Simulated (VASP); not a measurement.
# TeRh (Cmcm) in VASP: a series of runs

Runs on TeRh. Level: PBEsol. Tasks: single point.

Program: VASP 6.6.1. These are calculated values, not measurements. Logs are shortened: lines on timing, memory, paths and dates and some standing lists are left out, and cuts for length are marked.

## (1) The cell of the first run

Symmetry: Cmcm, No. 63, orthorhombic system. The conventional cell has a = 3.591 Å, b = 6.911 Å, c = 5.660 Å, α = 90.00°, β = 90.00°, γ = 90.00°. Within 3.4 Å of Te (site symmetry m2m) lie 6 Rh at 2.56 to 2.70 Å. Rh (site symmetry 2/m) has 6 Te at 2.56 to 2.70 Å and 2 Rh at 2.83 Å within 3.4 Å.

## (2) Single point, PBEsol (strain -0.1000 x Voigt [1, 0, 0, 0, 0, 0])

INCAR

```
PREC = Accurate
ENCUT = 520
EDIFF = 1E-6
ISMEAR = 0
SIGMA = 0.15
LREAL = False
LASPH = True
NELM = 60
ALGO = Normal
ISIF = 2
LWAVE = False
LCHARG = True
GGA = PS
LELF = True
LVHAR = True
NBANDS = 29
```

KPOINTS

```
Automatic mesh
0
Gamma
  12 12 8
```

POSCAR

```
TeRh
1.0
    3.5909994696      0.0000000000      0.0000000000
   -1.7954997348      3.4554408507      0.0000000000
    0.0000000000      0.0000000000      5.6600000000
Te Rh
2 2
Direct
    0.3333333333      0.6666666667      0.2500000000
    0.6666666667      0.3333333333      0.7500000000
    0.0000000000      0.0000000000      0.0000000000
    0.0000000000      0.0000000000      0.5000000000
```

Potentials or basis: VASP PAW PBE potentials, release 64 (Te, Rh_pv).

The run is started by

```
$ cat potpaw_PBE.64/Te/POTCAR potpaw_PBE.64/Rh_pv/POTCAR > POTCAR
$ mpirun -np 1 vasp_std > vasp.out
```

OUTCAR:

```text
PREC = Accurate
   ENCUT = 520
   EDIFF = 1E-6
   ISMEAR = 0
   LREAL = False
   LASPH = True
   NELM = 60
   ISIF = 2
   GGA = PS

 ion  position               nearest neighbor table
   1  0.333  0.667  0.250-   3 2.56   4 2.56   3 2.56   4 2.56   3 2.70   4 2.70   2 3.54   2 3.54
                             2 3.54   2 3.54   2 3.65   2 3.65
   2  0.667  0.333  0.750-   3 2.56   4 2.56   3 2.56   4 2.56   3 2.70   4 2.70   1 3.54   1 3.54
                             1 3.54   1 3.54   1 3.65   1 3.65
   3  0.000  0.000  0.000-   1 2.56   2 2.56   2 2.56   1 2.56   2 2.70   1 2.70   4 2.83   4 2.83

   4  0.000  0.000  0.500-   1 2.56   2 2.56   2 2.56   1 2.56   2 2.70   1 2.70   3 2.83   3 2.83

  LATTYP: Found a base centered orthorhombic cell.
 ALAT       =     3.5909994696
 B/A-ratio  =     1.9245008973
 C/A-ratio  =     1.5761628616

  Lattice vectors:

 A1 = (   1.7954997348,  -3.4554408507,   0.0000000000)
 A2 = (   1.7954997348,   3.4554408507,   0.0000000000)
 A3 = (   0.0000000000,   0.0000000000,   5.6600000000)

Analysis of symmetry for initial positions (statically):
=====================================================================
 Subroutine PRICEL returns:
 Original cell was already a primitive cell.

 Routine SETGRP: Setting up the symmetry group for a
 base centered orthorhombic supercell.

 Subroutine GETGRP returns: Found  8 space group operations
 (whereof  4 operations were pure point group operations)
 out of a pool of  8 trial point group operations.

The static configuration has the point symmetry C_2h.
 The point group associated with its full space group is D_2h.

Analysis of symmetry for dynamics (positions and initial velocities):
=====================================================================
 Subroutine PRICEL returns:
 Original cell was already a primitive cell.

 Routine SETGRP: Setting up the symmetry group for a
 base centered orthorhombic supercell.

 Subroutine GETGRP returns: Found  8 space group operations
 (whereof  4 operations were pure point group operations)
 out of a pool of  8 trial point group operations.

The dynamic configuration has the point symmetry C_2h.
 The point group associated with its full space group is D_2h.

 Subroutine INISYM returns: Found  8 space group operations
 (whereof  4 operations are pure point group operations),
 and found     1 'primitive' translations

----------------------------------------------------------------------------------------

                                     Primitive cell

  volume of cell :      70.2320

  direct lattice vectors                    reciprocal lattice vectors
     3.590999470  0.000000000  0.000000000     0.278474004  0.144699337  0.000000000
    -1.795499735  3.455440851  0.000000000     0.000000000  0.289398674  0.000000000
     0.000000000  0.000000000  5.660000000     0.000000000  0.000000000  0.176678445

  length of vectors
     3.590999470  3.894084073  5.660000000     0.313824264  0.289398674  0.176678445

  position of ions in fractional coordinates (direct lattice)
     0.333333333  0.666666667  0.250000000
     0.666666667  0.333333333  0.750000000
     0.000000000  0.000000000  0.000000000
     0.000000000  0.000000000  0.500000000

  ion indices of the primitive-cell ions
   primitive index   ion index
                 1           1
                 2           2
                 3           3
                 4           4

----------------------------------------------------------------------------------------

 KPOINTS: Automatic mesh

Automatic generation of k-mesh.
 Grid dimensions read from file:
 generate k-points for:   12   12    8

 Generating k-lattice:

  Cartesian coordinates                     Fractional coordinates (reciprocal lattice)
     0.023206167  0.012058278  0.000000000     0.083333333  0.000000000  0.000000000
     0.000000000  0.024116556  0.000000000     0.000000000  0.083333333  0.000000000
     0.000000000  0.000000000  0.022084806     0.000000000  0.000000000  0.125000000

  Length of vectors
     0.026152022  0.024116556  0.022084806

  Shift w.r.t. Gamma in fractional coordinates (k-lattice)
     0.000000000  0.000000000  0.000000000

 Subroutine IBZKPT returns following result:
 ===========================================

 Found    215 irreducible k-points:

 Following reciprocal coordinates:
            Coordinates               Weight
  0.000000  0.000000  0.000000      1.000000
  0.083333 -0.000000  0.000000      4.000000
  0.166667 -0.000000  0.000000      4.000000
  0.250000 -0.000000  0.000000      4.000000
  0.333333 -0.000000  0.000000      4.000000
  0.416667 -0.000000  0.000000      4.000000
[... 16 lines left out ...]
  0.333333  0.166667  0.000000      4.000000
  0.416667  0.166667  0.000000      4.000000
 [... further k-points ...]
   k-points           NKPTS =    215   k-points in BZ     NKDIM =    215   number of bands    NBANDS=     29
   number of dos      NEDOS =    301   number of ions     NIONS =      4
   total plane-waves  NPLWV =  35280
   dimension x,y,z NGX =    28 NGY =   30 NGZ =   42
   dimension x,y,z NGXF=    56 NGYF=   60 NGZF=   84
   ions per type =               2   2
   NGX,Y,Z   is equivalent  to a cutoff of  12.96, 12.81, 12.34 a.u.
   NGXF,Y,Z  is equivalent  to a cutoff of  25.93, 25.62, 24.67 a.u.
 SYSTEM =  unknown system
   PREC   = accura    normal or accurate (medium, high low for compatibility)
   ISTART =      0    job   : 0-new  1-cont  2-samecut
   ICHARG =      2    charge: 1-file 2-atom 10-const
   ISPIN  =      1    spin polarized calculation?
   LNONCOLLINEAR =      F non collinear calculations
   LSORBIT =      F    spin-orbit coupling
   LASPH  =      T    aspherical Exc in radial PAW
   ENCUT  =  520.0 eV  38.22 Ry    6.18 a.u.   6.68  7.24 10.52*2*pi/ulx,y,z
   NELM   =     60;   NELMIN=  2; NELMDL= -5     # of ELM steps
   EDIFF  = 0.1E-05   stopping-criterion for ELM
   LREAL  =      F    real-space projection
   EDIFFG = 0.1E-04   stopping-criterion for IOM
   NSW    =      0    number of steps for IOM
   IBRION =     -1    ionic relax: 0-MD 1-quasi-New 2-CG
   NFREE  =      0    steps in history (QN), initial steepest desc. (CG)
   ISIF   =      2    stress and relaxation
   ISYM   =      2    0-nonsym 1-usesym 2-fastsym
   POTIM  = 0.5000    time-step for ionic-motion
   TEBEG  =    0.0;   TEEND  =   0.0 temperature during run
   PSTRESS=    0.0 pullay stress
   NELECT =      42.0000    total number of electrons
   NUPDOWN=      -1.0000    fix difference up-down
   EMIN   =  10.00;   EMAX   =-10.00  energy-range for DOS
   EFERMI =   0.00;   METHOD = LEGACY
   ISMEAR =     0;   SIGMA  =   0.15  broadening in eV -4-tet -1-fermi 0-gaus
   EFERMI_NEDOS =   21; number of points for ismear=-14 and -15
   IALGO  =     38    algorithm
   IMIX   =      4    mixing-type and parameters
     AMIX     =   0.40;   BMIX     =  1.00
     AMIX_MAG =   1.60;   BMIX_MAG =  1.00
  volume/ion in A,a.u.               =      17.56       118.49
  Fermi-wavevector in a.u.,A,eV,Ry     =   1.379260  2.606424 25.883159  1.902359
  Thomas-Fermi vector in A             =   2.504246
   LORBIT       =      0    0 simple, 1 ext, 2 COOP (PROOUT), +10 PAW based schemes
   GGA     = PS    functional components
   LHFCALC =     F    Hartree Fock is set to
   AEXX    =    0.0000 exact exchange contribution
   IVDW    =     0    specifies the selected vdW correction
   LEPSILON=     F    determine dielectric tensor
   LRPA    =     F    only Hartree local field effects (RPA)
 non-spin polarized calculation
 Gauss-broadening in eV      SIGMA  =   0.15
  energy-cutoff  :      520.00
  volume of cell :       70.23
 maximum number of plane-waves:      1918
   NGX = 13   NGY = 15   NGZ = 21

 number of electron      42.0000014 magnetization

 Free energy of the ion-electron system (eV)
  ---------------------------------------------------
  ext. energy  EPLUGINS =         0.00000000
  ---------------------------------------------------
  free energy    TOTEN  =       -23.99620054 eV

  energy without entropy =      -23.97211387  energy(sigma->0) =      -23.98415721

 E-fermi :  12.3114     XC(G=0): -12.3942

 val. band max:       12.3086098698   @ k =  -0.4167   0.0833   0.5000
 cond. band min:      12.3119496611   @ k =   0.0000   0.3333   0.1250
 fundamental gap:      0.0033397913
 Fermi energy:        12.3113504155

 k-point     1 :       0.0000    0.0000    0.0000
  band No.  band energies     occupation
      1     -34.5543      2.00000
      2     -34.3594      2.00000
      3     -34.3131      2.00000
      4     -34.2861      2.00000
      5     -34.2553      2.00000
      6     -34.1655      2.00000
[... 21 lines left out ...]
     28      18.8353      0.00000
     29      20.8994      0.00000

 k-point     2 :       0.0833   -0.0000    0.0000
  band No.  band energies     occupation
      1     -34.5539      2.00000
      2     -34.3594      2.00000
      3     -34.3149      2.00000
      4     -34.2874      2.00000
      5     -34.2556      2.00000
      6     -34.1655      2.00000
[... 21 lines left out ...]
     28      18.7545      0.00000
     29      20.4537      0.00000

 k-point     3 :       0.1667   -0.0000    0.0000
  band No.  band energies     occupation
      1     -34.5527      2.00000
      2     -34.3591      2.00000
      3     -34.3196      2.00000
      4     -34.2911      2.00000
      5     -34.2564      2.00000
      6     -34.1656      2.00000
[... 21 lines left out ...]
     28      19.4942      0.00000
     29      19.6718      0.00000

 k-point     4 :       0.2500   -0.0000    0.0000
  band No.  band energies     occupation
      1     -34.5512      2.00000
      2     -34.3589      2.00000
      3     -34.3261      2.00000
      4     -34.2961      2.00000
      5     -34.2576      2.00000
      6     -34.1658      2.00000
[... 597 lines left out ...]
     28      19.9906      0.00000
     29      20.7693      0.00000

 k-point    23 :       0.3333    0.1667    0.0000
  band No.  band energies     occupation
      1     -34.5495      2.00000
      2     -34.3602      2.00000
      3     -34.3334      2.00000
      4     -34.3014      2.00000
      5     -34.2617      2.00000
      6     -34.1668      2.00000
[... 21 lines left out ...]
     28      20.4407      0.00000
     29      21.7635      0.00000

 k-point    24 :       0.4167    0.1667    0.0000
  band No.  band energies     occupation
      1     -34.5485      2.00000
      2     -34.3592      2.00000
      3     -34.3377      2.00000
      4     -34.3049      2.00000
      5     -34.2611      2.00000
      6     -34.1665      2.00000
[... 21 lines left out ...]
     28      20.6510      0.00000
     29      21.4334      0.00000

 [... further k-points ...]

------------------------ aborting loop because EDIFF is reached ----------------------------------------

  FORCE on cell =-STRESS in cart. coord.  units (eV):
  Direction    XX          YY          ZZ          XY          YZ          ZX
  --------------------------------------------------------------------------------------
  -------------------------------------------------------------------------------------
  Total       12.9238730      7.0009912      6.8619147      0.0000000      0.0000000      0.0000000
  in kB      294.8275254    159.7110179    156.5383166      0.0000000      0.0000000      0.0000000
  external PRESSURE =     203.6922867 kB  Pullay stress =       0.0000000 kB

 VOLUME and BASIS-vectors are now :
 -----------------------------------------------------------------------------
  energy-cutoff  :      520.00
  volume of cell :       70.23
      direct lattice vectors                 reciprocal lattice vectors
     3.590999470  0.000000000  0.000000000     0.278474004  0.144699337  0.000000000
    -1.795499735  3.455440851  0.000000000     0.000000000  0.289398674  0.000000000
     0.000000000  0.000000000  5.660000000     0.000000000  0.000000000  0.176678445

 POSITION                                       TOTAL-FORCE (eV/Angst)
 -----------------------------------------------------------------------------------
     -0.00000      2.30363      1.41500        -0.000000     -1.176920     -0.000000
      1.79550      1.15181      4.24500         0.000000      1.176920      0.000000
      0.00000      0.00000      0.00000        -0.000000      0.000000     -0.000000
      0.00000      0.00000      2.83000         0.000000      0.000000     -0.000000
 -----------------------------------------------------------------------------------
    total drift:                                0.000000     -0.000000      0.000000

  FREE ENERGIE OF THE ION-ELECTRON SYSTEM (eV)
  ---------------------------------------------------
  free  energy   TOTEN  =       -23.9962005433 eV

  energy  without entropy=      -23.9721138713  energy(sigma->0) =      -23.98415721
```

Run time: 8 min. Hardware: 1 thread of AMD EPYC 7R43 (Zen 3), shared host; peak memory 0.43 GiB.

Results:

* Free energy: -23.9962 eV
* Pressure: 20.4 GPa
* Largest force: 1.177 eV/Å
* Band gap on the k mesh: zero (bands 21 and 22 overlap by 2.93 eV)

Forces in eV/Å, atoms in the order of the input:
```
Te   0.000 -1.177  0.000
Te   0.000  1.177  0.000
Rh   0.000  0.000  0.000
Rh   0.000  0.000  0.000
```

Caveat: the cell differs from its parent crystal (strain -0.1000 x Voigt [1, 0, 0, 0, 0, 0]); the stress differs along the axes, from 16 to 29 GPa; the PAW data sets were made with another functional, which shifts forces and pressure a little; spin-orbit coupling is left out, which moves the levels of the heavy elements.

(Part 1 of 2 ends here.)
